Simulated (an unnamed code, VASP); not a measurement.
# As: VASP beside the unnamed code

Aim: how closely do two programs agree when they are given the same cell, functional and k mesh? The cell is taken from a series of runs on this material, whose earlier steps may have relaxed or scaled it; both programs get it as it stands.

Method: plane waves, with VASP 6.6.1 beside it; zone-centre phonons at PBEsol, in the unnamed code.

**1. The structure**

Symmetry: Fmmm, No. 69, orthorhombic system. Conventional cell: a = 5.393 Å, b = 5.496 Å, c = 10.996 Å, α = 90.00°, β = 90.00°, γ = 90.00°. As has 4 As at 2.49 to 2.71 Å nearest.

**2. VASP: zone-centre phonons, PBEsol**

Second derivatives magnify differences that forces hide, and they need a tight electronic threshold.

Lines of VASP's logs that name or quote its potential files are left out.

INCAR reads:

```
SYSTEM = As
PREC = Accurate
ENCUT = 500
EDIFF = 1E-08
NELM = 120
ISMEAR = 1
SIGMA = 0.15
LREAL = .FALSE.
ALGO = Normal
GGA = PS
NBANDS = 16
LORBIT = 11
LWAVE = .FALSE.
LCHARG = .FALSE.
ISIF = 2
IBRION = 8
LASPH = .TRUE.
GGA_COMPAT = .FALSE.
KPAR = 2
```

POSCAR reads:

```
As
1.0
    0.0000000000      2.7481023610      5.4978758727
    2.6965388546      0.0000000000      5.4978758727
    2.6965388546      2.7481023610      0.0000000000
As
4
Direct
    0.9062175873      0.3586005200      0.6413994800
    0.3586005200      0.9062175873      0.0937824127
    0.0937824127      0.6413994800      0.3586005200
    0.6413994800      0.0937824127      0.9062175873
```

KPOINTS reads:

```
Automatic mesh
0
Gamma
10 10 10
0 0 0
```

Potentials, in the order of the species: As (PBE family, release 64).

Command:

```
> mpirun -np 2 vasp_std
```

Numbers of over 12 decimals in the logs are rounded to 6 here.

The program printed:

```text
[banner, memory and clock lines left out]
running    2 mpi-ranks, on    1 nodes
 distrk:  each k-point on    1 cores,    2 groups
 distr:  one band on    1 cores,    1 groups

 POSCAR found type information on POSCAR As
 POSCAR found :  1 types and       4 ions
|                                                                             |
|               ----> ADVICE to this user running VASP <----                  |
|                                                                             |
|     You enforced a specific xc type in the INCAR file but a different       |
|     [... a line on the potential file left out ...]
|     I HOPE YOU KNOW WHAT YOU ARE DOING!                                     |
|                                                                             |

 LDA part: xc-table for (Slater+PW92), standard interpolation
 POSCAR, INCAR and KPOINTS ok, starting setup
 FFT: planning ... GRIDC
 FFT: planning ... GRID_SOFT
 FFT: planning ... GRID
 WAVECAR not read
 entering main loop
       N       E                     dE             d eps       ncg     rms          rms(c)
DAV:   1     0.673967742695E+02    0.67397E+02   -0.80244E+03  5472   0.102E+03
DAV:   2    -0.160364651542E+02   -0.83433E+02   -0.80998E+02  7592   0.155E+02
DAV:   3    -0.201799921292E+02   -0.41435E+01   -0.40996E+01  7056   0.374E+01
DAV:   4    -0.202070873718E+02   -0.27095E-01   -0.27071E-01  6680   0.337E+00
DAV:   5    -0.202072512106E+02   -0.16384E-03   -0.16383E-03  6896   0.256E-01    0.459E+00
DAV:   6    -0.201847017521E+02    0.22549E-01   -0.48978E-03  6464   0.456E-01    0.273E+00
DAV:   7    -0.201715708395E+02    0.13131E-01   -0.11446E-02  6392   0.708E-01    0.960E-02
DAV:   8    -0.201716661838E+02   -0.95344E-04   -0.49885E-04  6976   0.134E-01    0.350E-02
DAV:   9    -0.201716910371E+02   -0.24853E-04   -0.42255E-05  6784   0.447E-02    0.189E-02
DAV:  10    -0.201716904895E+02    0.54759E-06   -0.26749E-06  7096   0.107E-02    0.252E-03
DAV:  11    -0.201716904754E+02    0.14049E-07   -0.31946E-07  6736   0.327E-03    0.799E-04
DAV:  12    -0.201716905860E+02   -0.11055E-06   -0.38388E-08  6952   0.109E-03    0.249E-04
DAV:  13    -0.201716905903E+02   -0.43417E-08   -0.42141E-09  4296   0.403E-04
   1 F= -.20171691E+02 E0= -.20171832E+02  d E =0.423907E-03
 Linear response reoptimize wavefunctions to high precision
DAV:   1    -0.201716906062E+02   -0.15844E-07   -0.61155E-10  4752   0.165E-04
DAV:   2    -0.201716906062E+02   -0.40927E-11   -0.42367E-11  3816   0.429E-05
 Linear response DOF=           3
 Linear response progress:
  Degree of freedom:   1/  3
       N       E                     dE             d eps       ncg     rms          rms(c)
RMM:   1    -0.436002767855E-01   -0.43600E-01    0.42755E-02 37709   0.107E+00
RMM:   2    -0.421870443673E-01    0.14132E-02   -0.22680E-03 25658   0.256E-01    0.759E-02
RMM:   3    -0.421389138253E-01    0.48131E-04   -0.44985E-05 27307   0.349E-02    0.436E-02
RMM:   4    -0.421736407165E-01   -0.34727E-04   -0.15088E-05 27167   0.245E-02    0.317E-03
RMM:   5    -0.421979721447E-01   -0.24331E-04   -0.53093E-07 28351   0.385E-03    0.900E-04
RMM:   6    -0.421990629700E-01   -0.10908E-05   -0.25794E-08 27002   0.719E-04    0.362E-04
RMM:   7    -0.421978181675E-01    0.12448E-05    0.31900E-09 28584   0.312E-04    0.419E-05
RMM:   8    -0.421979189254E-01   -0.10076E-06    0.61400E-09 29190   0.528E-05    0.205E-05
RMM:   9    -0.421977699528E-01    0.14897E-06    0.93137E-09 29332   0.227E-05    0.173E-06
RMM:  10    -0.421977822562E-01   -0.12303E-07    0.74121E-09 27005   0.719E-06    0.686E-07
RMM:  11    -0.421977765422E-01    0.57140E-08    0.95262E-09 22609   0.515E-06    0.233E-07
 first order change of Fermi-energy   0.21754E-03
 force on displaced ion       1 direction 1 :  -1.186  -0.004   0.006
 Linear response progress:
  Degree of freedom:   2/  3
       N       E                     dE             d eps       ncg     rms          rms(c)
RMM:   1    -0.439422816644E-01   -0.43942E-01    0.42291E-02 21019   0.108E+00
RMM:   2    -0.419349495266E-01    0.20073E-02   -0.23372E-03 14342   0.257E-01    0.660E-02
RMM:   3    -0.419021427348E-01    0.32807E-04   -0.64557E-05 15345   0.385E-02    0.378E-02
RMM:   4    -0.419105532384E-01   -0.84105E-05   -0.18827E-05 15245   0.219E-02    0.824E-03
RMM:   5    -0.419235316775E-01   -0.12978E-04   -0.19486E-06 15812   0.518E-03    0.213E-03
RMM:   6    -0.419258311522E-01   -0.22995E-05   -0.15684E-07 15649   0.142E-03    0.288E-04
RMM:   7    -0.419254869545E-01    0.34420E-06   -0.81646E-10 16149   0.239E-04    0.115E-04
RMM:   8    -0.419251006197E-01    0.38633E-06    0.10953E-08 16193   0.846E-05    0.282E-05
RMM:   9    -0.419250550659E-01    0.45554E-07   -0.11779E-10 16465   0.265E-05    0.778E-06
RMM:  10    -0.419250415171E-01    0.13549E-07   -0.42786E-09 15399   0.846E-06    0.161E-06
RMM:  11    -0.419250459705E-01   -0.44534E-08    0.68111E-10 14127   0.609E-06    0.482E-07
 first order change of Fermi-energy   0.16813E+00
 force on displaced ion       1 direction 2 :   0.000  -5.849   0.037
 Linear response progress:
  Degree of freedom:   3/  3
       N       E                     dE             d eps       ncg     rms          rms(c)
RMM:   1    -0.521142481612E-01   -0.52114E-01    0.41122E-02 20350   0.107E+00
RMM:   2    -0.493873073631E-01    0.27269E-02   -0.25972E-03 14599   0.263E-01    0.583E-02
RMM:   3    -0.493532636288E-01    0.34044E-04   -0.70985E-05 15227   0.377E-02    0.331E-02
RMM:   4    -0.493335643097E-01    0.19699E-04   -0.15926E-05 15339   0.177E-02    0.709E-03
RMM:   5    -0.493379314187E-01   -0.43671E-05   -0.24595E-06 15824   0.429E-03    0.143E-03
RMM:   6    -0.493405052738E-01   -0.25739E-05   -0.12751E-07 15740   0.118E-03    0.277E-04
RMM:   7    -0.493402546470E-01    0.25063E-06   -0.10087E-09 16206   0.247E-04    0.107E-04
RMM:   8    -0.493397056326E-01    0.54901E-06    0.99377E-09 16110   0.101E-04    0.203E-05
RMM:   9    -0.493396851852E-01    0.20447E-07    0.15906E-09 16552   0.222E-05    0.723E-06
RMM:  10    -0.493396741742E-01    0.11011E-07    0.42227E-10 16459   0.961E-06    0.198E-06
RMM:  11    -0.493396822989E-01   -0.81247E-08    0.11966E-09 13882   0.503E-06    0.602E-07
 first order change of Fermi-energy   0.10498E+00
 force on displaced ion       1 direction 3 :   0.000   0.037  -4.456
 Linear response finished
```

From OUTCAR (step 2):

```text
ion  position               nearest neighbor table
   1  0.906  0.359  0.641-   2 2.49   3 2.60   2 2.71   2 2.71   4 2.91
   2  0.359  0.906  0.094-   1 2.49   4 2.60   1 2.71   1 2.71   3 2.91
   3  0.094  0.641  0.359-   4 2.49   1 2.60   4 2.71   4 2.71   2 2.91
   4  0.641  0.094  0.906-   3 2.49   2 2.60   3 2.71   3 2.71   1 2.91

  LATTYP: Found a face centered orthorhombic cell.
 ALAT       =     5.3930777092
 B/A-ratio  =     1.0191221077
 C/A-ratio  =     2.0388639546

 Subroutine GETGRP returns: Found  8 space group operations
 (whereof  8 operations were pure point group operations)

The static configuration has the point symmetry D_2h.

 Found    171 irreducible k-points:

   k-points           NKPTS =    171   k-points in BZ     NKDIM =    171   number of bands    NBANDS=     16

   dimension x,y,z NGX =    48 NGY =   48 NGZ =   28
   dimension x,y,z NGXF=    96 NGYF=   96 NGZF=   56

   ENCUT  =  500.0 eV  36.75 Ry    6.06 a.u.  11.21 11.16  7.02*2*pi/ulx,y,z

   NELECT =      20.0000    total number of electrons

 k-points in reciprocal lattice and weights: Automatic mesh
   0.00000000  0.00000000  0.00000000       0.001
   0.10000000 -0.00000000  0.00000000       0.008
   0.20000000 -0.00000000  0.00000000       0.008
   0.30000000 -0.00000000 -0.00000000       0.008
   0.40000000  0.00000000  0.00000000       0.008
   0.50000000 -0.00000000 -0.00000000       0.004
   0.10000000  0.10000000  0.00000000       0.002
   0.20000000  0.10000000  0.00000000       0.008
   0.30000000  0.10000000  0.00000000       0.008
[...]
-0.10000000  0.40000000  0.50000000       0.002
   0.00000000  0.50000000  0.50000000       0.001

 average (electrostatic) potential at core
       1 -49.3024       2 -49.3024       3 -49.3024       4 -49.3024

  Total        0.1520854      0.2271811      0.1664268     -0.0000000      0.0000000      0.0000000
  in kB        2.9904295      4.4670230      3.2724214     -0.0000000      0.0000000      0.0000000
  external PRESSURE =       3.5766247 kB  Pullay stress =       0.0000000 kB

  energy-cutoff  :      500.00
  volume of cell :       81.48
      direct lattice vectors                 reciprocal lattice vectors
     0.000000000  2.748102361  5.497875873    -0.185422880  0.181943732  0.090944214
     2.696538855  0.000000000  5.497875873     0.185422880 -0.181943732  0.090944214
     2.696538855  2.748102361  0.000000000     0.185422880  0.181943732 -0.090944214

 POSITION                                       TOTAL-FORCE (eV/Angst)
 -----------------------------------------------------------------------------------
      2.69654      4.25301      6.95381         0.000000     -0.039422     -0.024075
      2.69654      1.24319      6.95381         0.000000      0.039422     -0.024075
      2.69654      1.24319      4.04194         0.000000      0.039422      0.024075
      2.69654      4.25301      4.04194         0.000000     -0.039422      0.024075
 -----------------------------------------------------------------------------------
    total drift:                               -0.000000     -0.000000      0.000000

 Eigenvectors and eigenvalues of the dynamical matrix
 ----------------------------------------------------

   1 f  =    5.968963 THz    37.504100 2PiTHz  199.103169 cm-1    24.685636 meV
             X         Y         Z           dx          dy          dz
      2.696539  4.253010  6.953813     0.000000   -0.500000    0.000010
      2.696539  1.243195  6.953813     0.000000    0.500000    0.000010
      2.696539  1.243195  4.041939    -0.000000   -0.500000    0.000010
      2.696539  4.253010  4.041939    -0.000000    0.500000    0.000010

   2 f  =    5.926023 THz    37.234299 2PiTHz  197.670843 cm-1    24.508050 meV
             X         Y         Z           dx          dy          dz
      2.696539  4.253010  6.953813     0.000000    0.500000   -0.000247
      2.696539  1.243195  6.953813    -0.000000   -0.500000   -0.000247
      2.696539  1.243195  4.041939     0.000000   -0.500000    0.000247
      2.696539  4.253010  4.041939    -0.000000    0.500000    0.000247

   3 f  =    5.340839 THz    33.557481 2PiTHz  178.151212 cm-1    22.087925 meV
             X         Y         Z           dx          dy          dz
      2.696539  4.253010  6.953813    -0.000000    0.010290   -0.499894
      2.696539  1.243195  6.953813     0.000000    0.010290    0.499894
      2.696539  1.243195  4.041939    -0.000000   -0.010290    0.499894
      2.696539  4.253010  4.041939     0.000000   -0.010290   -0.499894

   4 f  =    3.930159 THz    24.693919 2PiTHz  131.096002 cm-1    16.253825 meV
             X         Y         Z           dx          dy          dz
      2.696539  4.253010  6.953813     0.500000   -0.000000    0.000000
      2.696539  1.243195  6.953813    -0.500000    0.000000    0.000000
      2.696539  1.243195  4.041939     0.500000   -0.000000   -0.000000
      2.696539  4.253010  4.041939    -0.500000   -0.000000   -0.000000

   5 f  =    3.879549 THz    24.375924 2PiTHz  129.407818 cm-1    16.044517 meV
             X         Y         Z           dx          dy          dz
      2.696539  4.253010  6.953813    -0.000000   -0.000003    0.500000
      2.696539  1.243195  6.953813     0.000000   -0.000003   -0.500000
      2.696539  1.243195  4.041939    -0.000000   -0.000003    0.500000
      2.696539  4.253010  4.041939     0.000000   -0.000003   -0.500000

   6 f  =    3.817209 THz    23.984229 2PiTHz  127.328372 cm-1    15.786699 meV
             X         Y         Z           dx          dy          dz
      2.696539  4.253010  6.953813     0.000000   -0.000247   -0.500000
      2.696539  1.243195  6.953813    -0.000000    0.000247   -0.500000
      2.696539  1.243195  4.041939     0.000000    0.000247    0.500000
      2.696539  4.253010  4.041939    -0.000000   -0.000247    0.500000

   7 f  =    2.357551 THz    14.812930 2PiTHz   78.639435 cm-1     9.750043 meV
             X         Y         Z           dx          dy          dz
      2.696539  4.253010  6.953813    -0.000000    0.499894    0.010290
      2.696539  1.243195  6.953813     0.000000    0.499894   -0.010290
      2.696539  1.243195  4.041939     0.000000   -0.499894   -0.010290
      2.696539  4.253010  4.041939     0.000000   -0.499894    0.010290

   8 f  =    1.993726 THz    12.526948 2PiTHz   66.503532 cm-1     8.245383 meV
             X         Y         Z           dx          dy          dz
      2.696539  4.253010  6.953813    -0.500000   -0.000000   -0.000000
      2.696539  1.243195  6.953813    -0.500000   -0.000000   -0.000000
      2.696539  1.243195  4.041939     0.500000   -0.000000   -0.000000
      2.696539  4.253010  4.041939     0.500000    0.000000   -0.000000

   9 f  =    0.000000 THz     0.000000 2PiTHz    0.000002 cm-1     0.000000 meV
             X         Y         Z           dx          dy          dz
      2.696539  4.253010  6.953813     0.500000   -0.000000   -0.000000
      2.696539  1.243195  6.953813     0.500000   -0.000000   -0.000000
      2.696539  1.243195  4.041939     0.500000   -0.000000   -0.000000
      2.696539  4.253010  4.041939     0.500000   -0.000000   -0.000000

  10 f/i=    0.000027 THz     0.000169 2PiTHz    0.000900 cm-1     0.000112 meV
             X         Y         Z           dx          dy          dz
      2.696539  4.253010  6.953813    -0.000000   -0.500000   -0.000003
      2.696539  1.243195  6.953813    -0.000000   -0.500000    0.000003
      2.696539  1.243195  4.041939    -0.000000   -0.500000   -0.000003
      2.696539  4.253010  4.041939    -0.000000   -0.500000    0.000003

  11 f/i=    0.000121 THz     0.000762 2PiTHz    0.004044 cm-1     0.000501 meV
             X         Y         Z           dx          dy          dz
      2.696539  4.253010  6.953813    -0.000000   -0.000010   -0.500000
      2.696539  1.243195  6.953813    -0.000000    0.000010   -0.500000
      2.696539  1.243195  4.041939    -0.000000   -0.000010   -0.500000
      2.696539  4.253010  4.041939    -0.000000    0.000010   -0.500000

  12 f/i=    1.985800 THz    12.477152 2PiTHz   66.239173 cm-1     8.212607 meV
             X         Y         Z           dx          dy          dz
      2.696539  4.253010  6.953813     0.500000    0.000000    0.000000
      2.696539  1.243195  6.953813    -0.500000   -0.000000    0.000000
      2.696539  1.243195  4.041939    -0.500000   -0.000000    0.000000
      2.696539  4.253010  4.041939     0.500000   -0.000000    0.000000

 ELASTIC MODULI CONTR FROM IONIC RELAXATION (kBar)
 Direction    XX          YY          ZZ          XY          YZ          ZX
 --------------------------------------------------------------------------------
 XX         -50.7587     12.6639   -212.2409      0.0000     -0.0000      0.0000
 YY          12.6639  -1050.9424   -251.1330      0.0000     -0.0000     -0.0000
 ZZ        -212.2409   -251.1330   -975.7097      0.0000     -0.0000     -0.0000
 XY           0.0000      0.0000      0.0000      0.0000      0.0000     -0.0000
 YZ          -0.0000     -0.0000     -0.0000      0.0000   -156.7233     -0.0000
 ZX           0.0000     -0.0000     -0.0000     -0.0000     -0.0000    -32.2495
 --------------------------------------------------------------------------------
```

Energies printed during the response cycles are not total energies of the cell. The PAW data sets were made with PBE, which is usual practice but a small mismatch for other functionals.

(Part 1 of 2 ends here.)

[Lines on the potential files, build, host, timing and source positions are cut from VASP's logs without a mark.]

[Logs are printed without paths, hosts, clocks, repeated set-up lines and the standing remarks that a program may print on its own settings, such as how far it seeks lower states.]

[Hosts, paths, dates, database ids (printed as entryN), source tags and the programs' standing remarks are cut or masked in the printed files.]
